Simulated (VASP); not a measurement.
# BaZn2As2: input slips in a relaxation and what they do

Some relaxations of BaZn2As2 get a fault in the input on purpose. Which of them show, and how? The starting structure is a computed structure from the Materials Project. The first relaxation on each setting starts from this cell expanded by 3 % in volume.

Program: VASP 6.6.1. Level of theory: Kohn-Sham DFT with plane waves and PAW; PBEsol. Results are calculated unless marked as measured.

## Step 1: The structure

Symmetry: I4/mmm, No. 139, tetragonal system. The conventional cell has a = 4.108 Å, b = 4.108 Å, c = 13.622 Å, α = 90.00°, β = 90.00°, γ = 90.00°. Nearest to Ba lie 8 As at 3.46 Å. As has 4 Zn at 2.55 Å and 4 Ba at 3.46 Å nearest. Nearest to Zn lie 4 As at 2.55 Å. Farther neighbours are not listed.

As a file:

```
Ba As Zn
1.0
     0.00000   -4.10757    0.00000
    -4.10757    0.00000    0.00000
     2.05379   -2.05379   -6.81097
Ba As Zn
1 2 2
Direct
  0.00000 0.00000 0.00000
  0.36139 0.63861 0.27722
  0.63861 0.36139 0.72278
  0.25000 0.25000 0.50000
  0.75000 0.75000 0.50000
```

## Step 2: Reference relaxation

This run starts from the cell of an earlier relaxation, which isn't shown; the restart sets up the plane waves anew.

INCAR

```
SYSTEM = BaZn2As2
PREC = Accurate
ENCUT = 450
EDIFF = 1E-06
NELM = 100
ISMEAR = 1
SIGMA = 0.15
LREAL = .FALSE.
ALGO = Normal
GGA = PS
NBANDS = 28
LORBIT = 11
LWAVE = .FALSE.
LCHARG = .FALSE.
KPAR = 8
IBRION = 2
NSW = 50
ISIF = 3
EDIFFG = -0.006
```

POSCAR

```
BaZn2As2
1.0
    0.0000000000     -4.0945524675      0.0000000000
   -4.0945524675      0.0000000000      0.0000000000
    2.0472762338     -2.0472762338     -6.6826489456
Ba As Zn
1 2 2
Direct
    0.0000000000      0.0000000000      0.0000000000
    0.3644288766      0.6355711234      0.2711422467
    0.6355711234      0.3644288766      0.7288577533
    0.2500000000      0.2500000000      0.5000000000
    0.7500000000      0.7500000000      0.5000000000
```

KPOINTS

```
Automatic mesh
0
Gamma
8 8 8
0 0 0
```

The projector-augmented-wave data sets are Ba_sv, As and Zn (PBE family, release 64).

Run with:

```sh
$ mpirun -np 8 vasp_std
```

Output:

```text
[banner, memory and clock lines left out]
running    8 mpi-ranks, on    1 nodes
 distrk:  each k-point on    1 cores,    8 groups
 distr:  one band on    1 cores,    1 groups

 POSCAR found type information on POSCAR BaAsZn
 POSCAR found :  3 types and       5 ions
|                                                                             |
|           W    W    AA    RRRRR   N    N  II  N    N   GGGG   !!!           |
|           W    W   A  A   R    R  NN   N  II  NN   N  G    G  !!!           |
|           W    W  A    A  R    R  N N  N  II  N N  N  G       !!!           |
|           W WW W  AAAAAA  RRRRR   N  N N  II  N  N N  G  GGG   !            |
|           WW  WW  A    A  R   R   N   NN  II  N   NN  G    G                |
|           W    W  A    A  R    R  N    N  II  N    N   GGGG   !!!           |
|                                                                             |
|     For optimal performance we recommend to set                             |
|       NCORE = 2 up to number-of-cores-per-socket                            |
|     NCORE specifies how many cores store one orbital (NPAR=cpu/NCORE).      |
|     This setting can greatly improve the performance of VASP for DFT.       |
|     The default, NCORE=1 might be grossly inefficient on modern             |
|     multi-core architectures or massively parallel machines. Do your        |
|     Unfortunately you need to use the default for GW and RPA                |
|     calculations (for HF NCORE is supported but not extensively tested      |
|     yet).                                                                   |
|                                                                             |

|                                                                             |
|               ----> ADVICE to this user running VASP <----                  |
|                                                                             |
|     You enforced a specific xc type in the INCAR file but a different       |
|     [... a line on the potential file left out ...]
|     I HOPE YOU KNOW WHAT YOU ARE DOING!                                     |
|                                                                             |

 LDA part: xc-table for (Slater+PW92), standard interpolation
 POSCAR, INCAR and KPOINTS ok, starting setup
 FFT: planning ... GRIDC
 FFT: planning ... GRID_SOFT
 FFT: planning ... GRID
 WAVECAR not read
 entering main loop
       N       E                     dE             d eps       ncg     rms          rms(c)
DAV:   1     0.290433393751E+03    0.29043E+03   -0.18523E+04  3304   0.155E+03
DAV:   2     0.928518305150E+01   -0.28115E+03   -0.27229E+03  3376   0.341E+02
DAV:   3    -0.191530146210E+02   -0.28438E+02   -0.27913E+02  3852   0.116E+02
DAV:   4    -0.200072856187E+02   -0.85427E+00   -0.85046E+00  4500   0.169E+01
DAV:   5    -0.200233619258E+02   -0.16076E-01   -0.16067E-01  4108   0.225E+00    0.707E+00
DAV:   6    -0.187611615654E+02    0.12622E+01   -0.57997E+00  4200   0.480E+01    0.576E+00
DAV:   7    -0.187563298254E+02    0.48317E-02   -0.14828E+00  3664   0.947E+00    0.280E+00
DAV:   8    -0.187469258101E+02    0.94040E-02   -0.49696E-02  4588   0.209E+00    0.849E-01
DAV:   9    -0.187447340256E+02    0.21918E-02   -0.85714E-03  4160   0.147E+00    0.975E-02
DAV:  10    -0.187447622335E+02   -0.28208E-04   -0.94309E-04  3736   0.246E-01    0.565E-02
DAV:  11    -0.187448030889E+02   -0.40855E-04   -0.13286E-04  4528   0.923E-02    0.223E-02
DAV:  12    -0.187448088439E+02   -0.57550E-05   -0.22292E-05  3760   0.503E-02    0.628E-03
DAV:  13    -0.187448090330E+02   -0.18918E-06   -0.27045E-06  3068   0.130E-02
   1 F= -.18744809E+02 E0= -.18744914E+02  d E =-.187448E+02
 curvature:   0.00 expect dE= 0.000E+00 dE for cont linesearch  0.000E+00
 trial: gam= 0.00000 g(F)=  0.138E-05 g(S)=  0.132E-04 ort = 0.000E+00 (trialstep = 0.100E+01)
 search vector abs. value=  0.146E-04
 reached required accuracy - stopping structural energy minimisation
```

Run time: 23 s. Hardware: 8 MPI ranks of Intel Xeon Platinum 8488C (Sapphire Rapids), shared host; peak memory 2.4 GiB.

Lines that name or quote the potential files are left out of all logs, and their timing lines are given in words.

From OUTCAR (step 2):

```text
ion  position               nearest neighbor table
   1  0.000  0.000  0.000-   2 3.42   3 3.42   3 3.42   2 3.42   3 3.42   2 3.42   2 3.42   3 3.42

  LATTYP: Found a body centered tetragonal cell.
 ALAT       =     4.0945524675
 C/A-ratio  =     3.2641657415

 Subroutine GETGRP returns: Found 16 space group operations
 (whereof 16 operations were pure point group operations)

The static configuration has the point symmetry D_4h.

 Found     59 irreducible k-points:

   k-points           NKPTS =     59   k-points in BZ     NKDIM =     59   number of bands    NBANDS=     28

   dimension x,y,z NGX =    28 NGY =   28 NGZ =   50
   dimension x,y,z NGXF=    56 NGYF=   56 NGZF=  100

   ENCUT  =  450.0 eV  33.07 Ry    5.75 a.u.   7.08  7.08 12.60*2*pi/ulx,y,z

   NELECT =      44.0000    total number of electrons

 k-points in reciprocal lattice and weights: Automatic mesh
   0.00000000  0.00000000  0.00000000       0.002
   0.12500000  0.00000000  0.00000000       0.016
   0.25000000  0.00000000  0.00000000       0.016
   0.37500000  0.00000000  0.00000000       0.016
   0.50000000  0.00000000  0.00000000       0.008
   0.12500000  0.12500000  0.00000000       0.008
   0.25000000  0.12500000  0.00000000       0.031
   0.37500000  0.12500000  0.00000000       0.031
   0.50000000  0.12500000  0.00000000       0.031
[...]
-0.12500000  0.12500000  0.37500000       0.008
   0.00000000  0.00000000  0.50000000       0.002

 average (electrostatic) potential at core
       1 -36.3582       2 -50.0935       3 -50.0935       4 -35.6954       5 -35.6954

 E-fermi :   3.8131

 k-point     1 :       0.0000    0.0000    0.0000
  band No.  band energies     occupation
    ...
     17      -1.4314      2.00000
     18       1.3059      2.00000
     19       1.3059      2.00000
     20       3.6807      2.01664
     21       3.6807      2.01663
     22       4.0025     -0.07049
     23       4.0841     -0.02836
     24       4.5074     -0.00000
     25       5.1528     -0.00000
     26       5.9784     -0.00000
    ...

 k-point     2 :       0.1250    0.0000    0.0000
  band No.  band energies     occupation
    ...
     18       0.6511      2.00000
     19       1.4599      2.00000
     20       2.5964      2.00000
     21       3.5379      2.02627
     22       3.7970      1.18014
     23       4.5021     -0.00000
     24       5.0928     -0.00000
     25       5.9504     -0.00000
     26       6.2224     -0.00000
     27       6.9756      0.00000
    ...

 k-point     3 :       0.2500    0.0000    0.0000
  band No.  band energies     occupation
    ...
     18      -0.4154      2.00000
     19       1.5797      2.00000
     20       1.8665      2.00000
     21       3.2412      2.00000
     22       3.2938      2.00001
     23       5.0620     -0.00000
     24       5.4328     -0.00000
     25       6.2705     -0.00000
     26       7.2244      0.00000
     27       7.8004      0.00000
    ...

  Total       -0.0208457     -0.0208457     -0.0223578      0.0000000     -0.0000000      0.0000000
  in kB       -0.2981029     -0.2981029     -0.3197266      0.0000000     -0.0000000      0.0000000
  external PRESSURE =      -0.3053108 kB  Pullay stress =       0.0000000 kB

  energy-cutoff  :      450.00
  volume of cell :      112.04
      direct lattice vectors                 reciprocal lattice vectors
     0.000000000 -4.094552467  0.000000000     0.000000000 -0.244226935  0.074820629
    -4.094552467  0.000000000  0.000000000    -0.244226935  0.000000000 -0.074820629
     2.047276234 -2.047276234 -6.682648946     0.000000000  0.000000000 -0.149641259

 POSITION                                       TOTAL-FORCE (eV/Angst)
 -----------------------------------------------------------------------------------
      0.00000      0.00000      0.00000        -0.000000     -0.000000      0.000000
     -2.04728     -2.04728     -1.81195        -0.000000      0.000000      0.003777
      0.00000     -4.09455     -4.87070         0.000000     -0.000000     -0.003777
      0.00000     -2.04728     -3.34132        -0.000000      0.000000      0.000000
     -2.04728     -4.09455     -3.34132         0.000000     -0.000000      0.000000
 -----------------------------------------------------------------------------------
    total drift:                               -0.000000     -0.000000     -0.000000

  FREE ENERGIE OF THE ION-ELECTRON SYSTEM (eV)
  ---------------------------------------------------
  free  energy   TOTEN  =       -18.7448090330 eV

  energy  without entropy=      -18.7451248579  energy(sigma->0) =      -18.74491431

 reached required accuracy - stopping structural energy minimisation

 total charge
# of ion       s       p       d       tot
------------------------------------------
    1        2.007   5.577   0.323   7.907
    2        1.224   1.569   0.024   2.817
    3        1.224   1.569   0.024   2.817
    4        0.547   0.465   9.761  10.773
    5        0.547   0.465   9.761  10.773
--------------------------------------------------
tot          5.549   9.644  19.894  35.087

[... 3 further parts left out ...]
```

CONTCAR:

```
BaZn2As2
   1.00000000000000
     0.0000000000000000   -4.0945524674999998    0.0000000000000000
    -4.0945524674999998    0.0000000000000000    0.0000000000000000
     2.0472762337999999   -2.0472762337999999   -6.6826489455999996
  Ba              As              Zn
     1     2     2
Direct
     0.0000000000000000    0.0000000000000000    0.0000000000000000
     0.3644288766000017    0.6355711233999983    0.2711422467000020
     0.6355711233999983    0.3644288766000017    0.7288577532999980
     0.2500000000000000    0.2500000000000000    0.5000000000000000
     0.7500000000000000    0.7500000000000000    0.5000000000000000
```

The PAW data sets were made with PBE, which is usual practice but a small mismatch for other functionals. The run keeps the 16 symmetry operations of its start, so it cannot find a distortion of lower symmetry.

The reference relaxation ends at 22.407 Å³ an atom.

## Step 3: Relaxation with a leftover external pressure of 100 kbar

A slip made on purpose: a leftover external pressure of 100 kbar. Against step 2 the input has PSTRESS = 100 (also changed: NELM).

Changes to INCAR since step 2:

```diff
@@ -4,3 +4,3 @@
 EDIFF = 1E-06
-NELM = 100
+NELM = 60
 ISMEAR = 1
@@ -19 +19,2 @@
 EDIFFG = -0.006
+PSTRESS = 100
```

POSCAR

```
BaZn2As2
1.0
    0.0000000000     -4.1482433932      0.0000000000
   -4.1482433932      0.0000000000      0.0000000000
    2.0741216966     -2.0741216966     -6.8784131053
Ba As Zn
1 2 2
Direct
    0.0000000000      0.0000000000      0.0000000000
    0.3613891200      0.6386108800      0.2772217600
    0.6386108800      0.3613891200      0.7227782400
    0.2500000000      0.2500000000      0.5000000000
    0.7500000000      0.7500000000      0.5000000000
```

KPOINTS is that of step 2.

Run with:

```sh
$ mpirun -np 8 vasp_std
```

Output:

```text
[banner, memory and clock lines left out]
running    8 mpi-ranks, on    1 nodes
[...]
[... a notice as in an earlier step ...]

 [... a notice as in an earlier step ...]

 LDA part: xc-table for (Slater+PW92), standard interpolation
 POSCAR, INCAR and KPOINTS ok, starting setup
[...]
entering main loop
       N       E                     dE             d eps       ncg     rms          rms(c)
DAV:   1     0.284095473331E+03    0.28410E+03   -0.18425E+04  3304   0.153E+03
DAV:   2     0.836100725819E+01   -0.27573E+03   -0.26754E+03  3448   0.331E+02
DAV:   3    -0.190758526194E+02   -0.27437E+02   -0.27078E+02  3912   0.112E+02
DAV:   4    -0.198450720269E+02   -0.76922E+00   -0.76690E+00  4480   0.161E+01
[...]
DAV:  11    -0.186892718399E+02   -0.55455E-04   -0.14560E-04  4424   0.856E-02    0.192E-02
DAV:  12    -0.186892762123E+02   -0.43724E-05   -0.26656E-05  3908   0.543E-02    0.576E-03
DAV:  13    -0.186892765251E+02   -0.31287E-06   -0.26057E-06  3200   0.905E-03
[...]
2 F= -.11653148E+02 E0= -.11653069E+02  d E =-.351519E+00
   3 F= -.12118526E+02 E0= -.12118542E+02  d E =-.816896E+00
   4 F= -.12118628E+02 E0= -.12118633E+02  d E =-.816998E+00
   5 F= -.12203732E+02 E0= -.12203759E+02  d E =-.851045E-01
   6 F= -.12234549E+02 E0= -.12234578E+02  d E =-.115921E+00
   7 F= -.12234756E+02 E0= -.12234781E+02  d E =-.116128E+00
   8 F= -.12241391E+02 E0= -.12241583E+02  d E =-.663498E-02
   9 F= -.12241537E+02 E0= -.12241773E+02  d E =-.678118E-02
  10 F= -.12245595E+02 E0= -.12245926E+02  d E =-.405754E-02
  11 F= -.12245695E+02 E0= -.12246008E+02  d E =-.415750E-02
  12 F= -.12245555E+02 E0= -.12245827E+02  d E =-.401755E-02
  13 F= -.12245707E+02 E0= -.12246009E+02  d E =-.416969E-02
  14 F= -.12245706E+02 E0= -.12246012E+02  d E =-.416889E-02
  15 F= -.12245814E+02 E0= -.12246124E+02  d E =-.108065E-03
  16 F= -.12245826E+02 E0= -.12246136E+02  d E =-.119672E-03
  17 F= -.12245831E+02 E0= -.12246144E+02  d E =-.125027E-03
  18 F= -.12245832E+02 E0= -.12246144E+02  d E =-.125946E-03
  19 F= -.12245832E+02 E0= -.12246144E+02  d E =-.125990E-03
  20 F= -.12245845E+02 E0= -.12246156E+02  d E =-.128018E-04
  21 F= -.12245849E+02 E0= -.12246161E+02  d E =-.170386E-04
[...]
reached required accuracy - stopping structural energy minimisation
```

Wall time 5.9 min (8 MPI ranks); peak memory 2.9 GiB; 37 min of CPU time.

OUTCAR, selected parts (step 3):

```text
  Total        6.1279122      6.1279122      6.1011960      0.0000000      0.0000000      0.0000000
  in kB      100.2180132    100.2180132     99.7810875      0.0000000      0.0000000      0.0000000
  external PRESSURE =       0.0723713 kB  Pullay stress =     100.0000000 kB

 POSITION                                       TOTAL-FORCE (eV/Angst)
 -----------------------------------------------------------------------------------
     -0.00000     -0.00000     -0.00000         0.000000     -0.000000      0.000000
     -1.97415     -1.97415     -1.63487        -0.000000      0.000000     -0.000034
      0.00000     -3.94829     -4.64946         0.000000     -0.000000      0.000034
      0.00000     -1.97415     -3.14216         0.000000     -0.000000      0.000000
     -1.97415     -3.94829     -3.14216        -0.000000     -0.000000      0.000000
 -----------------------------------------------------------------------------------
    total drift:                               -0.000000     -0.000000     -0.000000

  FREE ENERGIE OF THE ION-ELECTRON SYSTEM (eV)
  ---------------------------------------------------
  free  energy   TOTEN  =       -18.3604307085 eV

  energy  without entropy=      -18.3613654283  energy(sigma->0) =      -18.36074228

[... 2 parts as in an earlier step ...]

[... 2 further parts left out ...]
[key lines of the parts left out:]
E-fermi :   4.8515
```

Logs of long relaxations may skip ionic steps without a mark.

With a leftover external pressure of 100 kbar the cell ends at 19.593 Å³ an atom, -12.56 % from the reference.

## Step 4: Relaxation with one electron too many

A slip made on purpose: one electron too many. Against step 2 the input has NELECT = 45 (also changed: NELM).

Changes to INCAR since step 3:

```diff
@@ -19,2 +19,2 @@
 EDIFFG = -0.006
-PSTRESS = 100
+NELECT = 45
```

POSCAR is that of step 3.

KPOINTS is that of step 3.

Run with:

```sh
$ mpirun -np 8 vasp_std
```

Output:

```text
[... set-up lines as in an earlier step ...]
 entering main loop
       N       E                     dE             d eps       ncg     rms          rms(c)
DAV:   1     0.298437179818E+03    0.29844E+03   -0.18668E+04  3304   0.155E+03
DAV:   2     0.137611109155E+02   -0.28468E+03   -0.27635E+03  3448   0.340E+02
DAV:   3    -0.147824284704E+02   -0.28544E+02   -0.27999E+02  3912   0.115E+02
DAV:   4    -0.156414566643E+02   -0.85903E+00   -0.84996E+00  4480   0.168E+01
DAV:   5    -0.156604508826E+02   -0.18994E-01   -0.18958E-01  4208   0.229E+00BRMIX: very serious problems
 the old and the new charge density differ
 old charge density:    44.00000 new   45.00000
BRMIX: very serious problems
 the old and the new charge density differ
 old charge density:    44.00000 new   45.00000
BRMIX: very serious problems
 the old and the new charge density differ
 old charge density:    44.00000 new   45.00000
BRMIX: very serious problems
 the old and the new charge density differ
 old charge density:    44.00000 new   45.00000
BRMIX: very serious problems
 the old and the new charge density differ
[...]
DAV:   9    -0.144002982382E+02    0.28325E-02   -0.83238E-03  4256   0.144E+00    0.119E-01
DAV:  10    -0.144002315443E+02    0.66694E-04   -0.11890E-03  3920   0.311E-01    0.516E-02
DAV:  11    -0.144002429225E+02   -0.11378E-04   -0.15452E-04  3856   0.846E-02    0.227E-02
DAV:  12    -0.144002444573E+02   -0.15348E-05   -0.14451E-05  3768   0.269E-02    0.623E-03
DAV:  13    -0.144002436747E+02    0.78270E-06   -0.25673E-06  2932   0.912E-03
   1 F= -.14400244E+02 E0= -.14399710E+02  d E =-.144002E+02
[... from here on, the cycles between the ionic steps are left out ...]
   2 F= -.14759362E+02 E0= -.14759402E+02  d E =-.359118E+00
   3 F= -.14759760E+02 E0= -.14759796E+02  d E =-.359516E+00
   4 F= -.14780026E+02 E0= -.14780122E+02  d E =-.202657E-01
   5 F= -.14816597E+02 E0= -.14816940E+02  d E =-.568373E-01
   6 F= -.14821390E+02 E0= -.14821522E+02  d E =-.616297E-01
   7 F= -.14821437E+02 E0= -.14821538E+02  d E =-.616768E-01
   8 F= -.14821528E+02 E0= -.14821614E+02  d E =-.915041E-04
   9 F= -.14821536E+02 E0= -.14821613E+02  d E =-.986454E-04
  10 F= -.14821537E+02 E0= -.14821618E+02  d E =-.100463E-03
  11 F= -.14821609E+02 E0= -.14821698E+02  d E =-.712959E-04
  12 F= -.14821568E+02 E0= -.14821664E+02  d E =-.304020E-04
[...]
reached required accuracy - stopping structural energy minimisation
```

Elapsed: 3.6 min, on 8 MPI ranks; peak memory 2.8 GiB; 23 min of CPU time.

Parts of OUTCAR (step 4):

```text
  Total       -0.0125409     -0.0125409     -0.0095879      0.0000000      0.0000000     -0.0000000
  in kB       -0.1431795     -0.1431795     -0.1094647      0.0000000      0.0000000     -0.0000000
  external PRESSURE =      -0.1319413 kB  Pullay stress =       0.0000000 kB

 POSITION                                       TOTAL-FORCE (eV/Angst)
 -----------------------------------------------------------------------------------
      0.00000     -0.00000     -0.00000        -0.000000     -0.000000      0.000000
     -2.23796     -2.23796     -2.04085         0.000000     -0.000000     -0.000828
      0.00000     -4.47591     -4.96395        -0.000000      0.000000      0.000828
      0.00000     -2.23796     -3.50240        -0.000000      0.000000      0.000000
     -2.23796     -4.47591     -3.50240         0.000000      0.000000     -0.000000
 -----------------------------------------------------------------------------------
    total drift:                               -0.000000     -0.000000     -0.000000

  FREE ENERGIE OF THE ION-ELECTRON SYSTEM (eV)
  ---------------------------------------------------
  free  energy   TOTEN  =       -14.8215677299 eV

  energy  without entropy=      -14.8218557097  energy(sigma->0) =      -14.82166372

[... 2 parts as in an earlier step ...]

[... 2 further parts left out ...]
[key lines of the parts left out:]
E-fermi :   3.3341
```

With one electron too many the cell ends at 28.067 Å³ an atom, +25.26 % from the reference.

(Part 1 of 2 ends here.)

[Lines on the potential files, build, host, timing and source positions are cut from VASP's logs without a mark.]

[Logs are printed without paths, hosts, clocks, repeated set-up lines and the standing remarks that a program may print on its own settings, such as how far it seeks lower states.]

[Hosts, paths, dates, database ids (printed as entryN), source tags and the programs' standing remarks are cut or masked in the printed files.]
